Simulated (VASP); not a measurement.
# LaVO3 (Pm-3m) in VASP: single point with PBE

Aim: the single point of LaVO3 with PBE.

Program: VASP 6.6.1. These are calculated values, not measurements. Logs are shortened: lines on timing, memory, paths and dates and some standing lists are left out, and cuts for length are marked.

## 1. The cell of the first run

The structure is cubic, space group Pm-3m (No. 221). The conventional cell has a = 3.910 Å, b = 3.910 Å, c = 3.910 Å, α = 90.00°, β = 90.00°, γ = 90.00°. La (site symmetry m-3m) has 12 O at 2.76 Å and 8 V at 3.39 Å within 3.6 Å. Within 2.6 Å of V (site symmetry m-3m) lie 6 O at 1.96 Å. Within 2.6 Å of O (site symmetry 4/mmm) lie 2 V at 1.96 Å.

## 2. Single point, PBE, collinear spin, ferromagnetic start

The input, INCAR:

```
PREC     = Accurate       # precision mode
ENCUT    = 520            # plane-wave cutoff, eV
EDIFF    = 1E-6           # SCF threshold, eV
ISMEAR   = 0              # smearing method
SIGMA    = 0.05           # smearing width, eV
LREAL    = F              # projectors in reciprocal space
LASPH    = T              # aspherical terms in the spheres
NELM     = 150            # most SCF steps
ALGO     = Fast           # electronic algorithm
ISIF     = 2              # what is computed and relaxed
LWAVE    = F              # write WAVECAR
LCHARG   = T              # write CHGCAR
ISPIN    = 2              # spin polarisation
MAGMOM   = 0 2 0 0 0      # initial moments
LORBIT   = 11             # projections on sites
LMAXMIX  = 6              # l up to which the mixer works
GGA      = PE             # functional
LELF     = T              # ELF
LVHAR    = T            
NBANDS   = 33             # bands
```

The input, KPOINTS:

```
regular mesh
0
Gamma
  8 8 8
```

The input, POSCAR:

```
LaVO3
1.0
    3.9100000000      0.0000000000      0.0000000000
    0.0000000000      3.9100000000      0.0000000000
    0.0000000000      0.0000000000      3.9100000000
La V O
1 1 3
Direct
    0.0000000000      0.0000000000      0.0000000000
    0.5000000000      0.5000000000      0.5000000000
    0.5000000000      0.5000000000      0.0000000000
    0.0000000000      0.5000000000      0.5000000000
    0.5000000000      0.0000000000      0.5000000000
```

Potentials or basis: VASP PAW PBE potentials, release 64 (La, V_sv, O).

Run with:

```console
> cat potpaw_PBE.64/La/POTCAR potpaw_PBE.64/V_sv/POTCAR potpaw_PBE.64/O/POTCAR > POTCAR
> mpirun -np 1 vasp_std > vasp.out
```

OUTCAR:

```text
PREC = Accurate
   ENCUT = 520
   EDIFF = 1E-6
   ISMEAR = 0
   LREAL = F
   LASPH = T
   NELM = 150
   ISIF = 2
   ISPIN = 2
   LORBIT = 11
   GGA = PE

 ion  position               nearest neighbor table
   1  0.000  0.000  0.000-   3 2.76   4 2.76   5 2.76   4 2.76   5 2.76   3 2.76   4 2.76   4 2.76
                             3 2.76   5 2.76   5 2.76   3 2.76
   2  0.500  0.500  0.500-   3 1.96   4 1.96   5 1.96   3 1.96   5 1.96   4 1.96
   3  0.500  0.500  0.000-   2 1.96   2 1.96   1 2.76   1 2.76   1 2.76   1 2.76
   4  0.000  0.500  0.500-   2 1.96   2 1.96   1 2.76   1 2.76   1 2.76   1 2.76
   5  0.500  0.000  0.500-   2 1.96   2 1.96   1 2.76   1 2.76   1 2.76   1 2.76

  LATTYP: Found a simple cubic cell.
 ALAT       =     3.9100000000

  Lattice vectors:

 A1 = (   3.9100000000,   0.0000000000,   0.0000000000)
 A2 = (   0.0000000000,   3.9100000000,   0.0000000000)
 A3 = (   0.0000000000,   0.0000000000,   3.9100000000)

Analysis of symmetry for initial positions (statically):
=====================================================================
 Subroutine PRICEL returns:
 Original cell was already a primitive cell.

 Routine SETGRP: Setting up the symmetry group for a
 simple cubic supercell.

 Subroutine GETGRP returns: Found 48 space group operations
 (whereof 48 operations were pure point group operations)
 out of a pool of 48 trial point group operations.

The static configuration has the point symmetry O_h .

Analysis of symmetry for dynamics (positions and initial velocities):
=====================================================================
 Subroutine PRICEL returns:
 Original cell was already a primitive cell.

 Routine SETGRP: Setting up the symmetry group for a
 simple cubic supercell.

 Subroutine GETGRP returns: Found 48 space group operations
 (whereof 48 operations were pure point group operations)
 out of a pool of 48 trial point group operations.

The dynamic configuration has the point symmetry O_h .

Analysis of structural, dynamic, and magnetic symmetry:
=====================================================================
 Subroutine PRICEL returns:
 Original cell was already a primitive cell.

 Routine SETGRP: Setting up the symmetry group for a
 simple cubic supercell.

 Subroutine GETGRP returns: Found 48 space group operations
 (whereof 48 operations were pure point group operations)
 out of a pool of 48 trial point group operations.

The overall configuration has the point symmetry O_h .

 Subroutine INISYM returns: Found 48 space group operations
 (whereof 48 operations are pure point group operations),
 and found     1 'primitive' translations

----------------------------------------------------------------------------------------

                                     Primitive cell

  volume of cell :      59.7765

  direct lattice vectors                    reciprocal lattice vectors
     3.910000000  0.000000000  0.000000000     0.255754476  0.000000000  0.000000000
     0.000000000  3.910000000  0.000000000     0.000000000  0.255754476  0.000000000
     0.000000000  0.000000000  3.910000000     0.000000000  0.000000000  0.255754476

  length of vectors
     3.910000000  3.910000000  3.910000000     0.255754476  0.255754476  0.255754476

  position of ions in fractional coordinates (direct lattice)
     0.000000000  0.000000000  0.000000000
     0.500000000  0.500000000  0.500000000
     0.500000000  0.500000000  0.000000000
     0.000000000  0.500000000  0.500000000
     0.500000000  0.000000000  0.500000000

  ion indices of the primitive-cell ions
   primitive index   ion index
                 1           1
                 2           2
                 3           3
                 4           4
                 5           5

----------------------------------------------------------------------------------------

 KPOINTS: regular mesh

Automatic generation of k-mesh.
 Grid dimensions read from file:
 generate k-points for:    8    8    8

 Generating k-lattice:

  Cartesian coordinates                     Fractional coordinates (reciprocal lattice)
     0.031969309  0.000000000  0.000000000     0.125000000  0.000000000  0.000000000
     0.000000000  0.031969309  0.000000000     0.000000000  0.125000000  0.000000000
     0.000000000  0.000000000  0.031969309     0.000000000  0.000000000  0.125000000

  Length of vectors
     0.031969309  0.031969309  0.031969309

  Shift w.r.t. Gamma in fractional coordinates (k-lattice)
     0.000000000  0.000000000  0.000000000

 Subroutine IBZKPT returns following result:
 ===========================================

 Found     35 irreducible k-points:

 Following reciprocal coordinates:
            Coordinates               Weight
  0.000000  0.000000  0.000000      1.000000
  0.125000  0.000000  0.000000      6.000000
  0.250000  0.000000  0.000000      6.000000
  0.375000  0.000000  0.000000      6.000000
  0.500000  0.000000  0.000000      3.000000
  0.125000  0.125000  0.000000     12.000000
[... 16 lines left out ...]
  0.375000  0.375000  0.125000     24.000000
  0.500000  0.375000  0.125000     24.000000
 [... further k-points ...]
   k-points           NKPTS =     35   k-points in BZ     NKDIM =     35   number of bands    NBANDS=     33
   number of dos      NEDOS =    301   number of ions     NIONS =      5
   total plane-waves  NPLWV =  27000
   dimension x,y,z NGX =    30 NGY =   30 NGZ =   30
   dimension x,y,z NGXF=    60 NGYF=   60 NGZF=   60
   ions per type =               1   1   3
   NGX,Y,Z   is equivalent  to a cutoff of  12.76, 12.76, 12.76 a.u.
   NGXF,Y,Z  is equivalent  to a cutoff of  25.51, 25.51, 25.51 a.u.
 SYSTEM =  unknown system
   PREC   = accura    normal or accurate (medium, high low for compatibility)
   ISTART =      0    job   : 0-new  1-cont  2-samecut
   ICHARG =      2    charge: 1-file 2-atom 10-const
   ISPIN  =      2    spin polarized calculation?
   LNONCOLLINEAR =      F non collinear calculations
   LSORBIT =      F    spin-orbit coupling
   LASPH  =      T    aspherical Exc in radial PAW
   ENCUT  =  520.0 eV  38.22 Ry    6.18 a.u.   7.27  7.27  7.27*2*pi/ulx,y,z
   NELM   =    150;   NELMIN=  2; NELMDL= -5     # of ELM steps
   EDIFF  = 0.1E-05   stopping-criterion for ELM
   LREAL  =      F    real-space projection
   EDIFFG = 0.1E-04   stopping-criterion for IOM
   NSW    =      0    number of steps for IOM
   IBRION =     -1    ionic relax: 0-MD 1-quasi-New 2-CG
   NFREE  =      0    steps in history (QN), initial steepest desc. (CG)
   ISIF   =      2    stress and relaxation
   ISYM   =      2    0-nonsym 1-usesym 2-fastsym
   POTIM  = 0.5000    time-step for ionic-motion
   TEBEG  =    0.0;   TEEND  =   0.0 temperature during run
   PSTRESS=    0.0 pullay stress
   NELECT =      42.0000    total number of electrons
   NUPDOWN=      -1.0000    fix difference up-down
   EMIN   =  10.00;   EMAX   =-10.00  energy-range for DOS
   EFERMI =   0.00;   METHOD = LEGACY
   ISMEAR =     0;   SIGMA  =   0.05  broadening in eV -4-tet -1-fermi 0-gaus
   EFERMI_NEDOS =   21; number of points for ismear=-14 and -15
   IALGO  =     68    algorithm
   IMIX   =      4    mixing-type and parameters
     AMIX     =   0.40;   BMIX     =  1.00
     AMIX_MAG =   1.60;   BMIX_MAG =  1.00
  volume/ion in A,a.u.               =      11.96        80.68
  Fermi-wavevector in a.u.,A,eV,Ry     =   1.455396  2.750300 28.819554  2.118177
  Thomas-Fermi vector in A             =   2.572435
   LORBIT       =     11    0 simple, 1 ext, 2 COOP (PROOUT), +10 PAW based schemes
   GGA     = PE    functional components
   LHFCALC =     F    Hartree Fock is set to
   AEXX    =    0.0000 exact exchange contribution
   IVDW    =     0    specifies the selected vdW correction
   LEPSILON=     F    determine dielectric tensor
   LRPA    =     F    only Hartree local field effects (RPA)
 spin polarized calculation
 RMM-DIIS sequential band-by-band and
 Gauss-broadening in eV      SIGMA  =   0.05
  energy-cutoff  :      520.00
  volume of cell :       59.78
 maximum number of plane-waves:      1640
 NGX is ok and might be reduce to    30
   NGX = 15   NGY = 15   NGZ = 15

 number of electron      42.0000016 magnetization       1.4759123

 Free energy of the ion-electron system (eV)
  ---------------------------------------------------
  ext. energy  EPLUGINS =         0.00000000
  ---------------------------------------------------
  free energy    TOTEN  =       -43.11270777 eV

  energy without entropy =      -43.10753970  energy(sigma->0) =      -43.11012373

 E-fermi :  10.3857     XC(G=0): -11.7719

 val. band max:       10.3836670621   @ k =   0.3750   0.2500   0.1250
 cond. band min:      10.3999167836   @ k =   0.1250   0.1250   0.1250
 fundamental gap:      0.0162497214
 Fermi energy:        10.3856571738

 spin component 1

 k-point     1 :       0.0000    0.0000    0.0000
  band No.  band energies     occupation
      1     -55.5329      1.00000
      2     -29.4207      1.00000
      3     -29.4207      1.00000
      4     -29.4207      1.00000
      5     -23.3663      1.00000
      6     -10.1763      1.00000
[... 853 lines left out ...]
     32      14.0688      0.00000
     33      14.5930      0.00000

 [... further k-points ...]

 spin component 2

 k-point     1 :       0.0000    0.0000    0.0000
  band No.  band energies     occupation
      1     -54.2408      1.00000
      2     -28.1518      1.00000
      3     -28.1518      1.00000
      4     -28.1518      1.00000
      5     -23.3419      1.00000
      6     -10.1221      1.00000
[... 853 lines left out ...]
     32      14.0957      0.00000
     33      14.5678      0.00000

 [... further k-points ...]
[... 5 lines left out ...]
  --------------------------------------------------------------------------------------
  -------------------------------------------------------------------------------------
  Total       -0.1745136     -0.1745136     -0.1745136      0.0000000      0.0000000     -0.0000000
  in kB       -4.6774533     -4.6774533     -4.6774533      0.0000000      0.0000000     -0.0000000
  external PRESSURE =      -4.6774533 kB  Pullay stress =       0.0000000 kB

 VOLUME and BASIS-vectors are now :
 -----------------------------------------------------------------------------
  energy-cutoff  :      520.00
  volume of cell :       59.78
      direct lattice vectors                 reciprocal lattice vectors
     3.910000000  0.000000000  0.000000000     0.255754476  0.000000000  0.000000000
     0.000000000  3.910000000  0.000000000     0.000000000  0.255754476  0.000000000
     0.000000000  0.000000000  3.910000000     0.000000000  0.000000000  0.255754476

 POSITION                                       TOTAL-FORCE (eV/Angst)
 -----------------------------------------------------------------------------------
      0.00000      0.00000      0.00000         0.000000      0.000000      0.000000
      1.95500      1.95500      1.95500         0.000000      0.000000      0.000000
      1.95500      1.95500      0.00000         0.000000      0.000000      0.000000
      0.00000      1.95500      1.95500         0.000000      0.000000      0.000000
      1.95500      0.00000      1.95500         0.000000      0.000000      0.000000
 -----------------------------------------------------------------------------------
    total drift:                                0.000000      0.000000     -0.000000

  FREE ENERGIE OF THE ION-ELECTRON SYSTEM (eV)
  ---------------------------------------------------
  free  energy   TOTEN  =       -43.1127077679 eV

  energy  without entropy=      -43.1075396990  energy(sigma->0) =      -43.11012373

 total charge

# of ion       s       p       d       f       tot
--------------------------------------------------
    1        1.996   5.687   0.493   0.235   8.411
    2        2.255   6.301   3.069   0.000  11.625
    3        1.560   3.477   0.000   0.000   5.037
    4        1.560   3.477   0.000   0.000   5.037
    5        1.560   3.477   0.000   0.000   5.037
--------------------------------------------------
tot          8.931  22.420   3.562   0.235  35.149

 magnetization (x)

# of ion       s       p       d       f       tot
--------------------------------------------------
    1       -0.000  -0.001   0.027   0.039   0.064
    2        0.008   0.009   1.240   0.000   1.258
    3       -0.001   0.008   0.000   0.000   0.007
    4       -0.001   0.008   0.000   0.000   0.007
    5       -0.001   0.008   0.000   0.000   0.007
--------------------------------------------------
tot          0.007   0.031   1.267   0.039   1.343
```

Run time: 23 min. Hardware: 1 thread of Intel Xeon Platinum 8375C at 2.90GHz (Ice Lake), shared host; peak memory 0.29 GiB.

What came out:

```yaml
Free_energy: -43.1127 eV
Pressure: -0.5 GPa
Net_moment: 1.48 μB per cell
Site_moments: La +0.06; V +1.26; O +0.01 μB
Valence_electrons_inside_the_program's_atomic_spheres: La 8.41; V 11.62; O 5.04
```

Caveat: spin-orbit coupling is left out, which moves the levels of the heavy elements; semilocal functionals often make such compounds metallic where correlation or magnetic order opens a gap, which also shifts bond lengths.
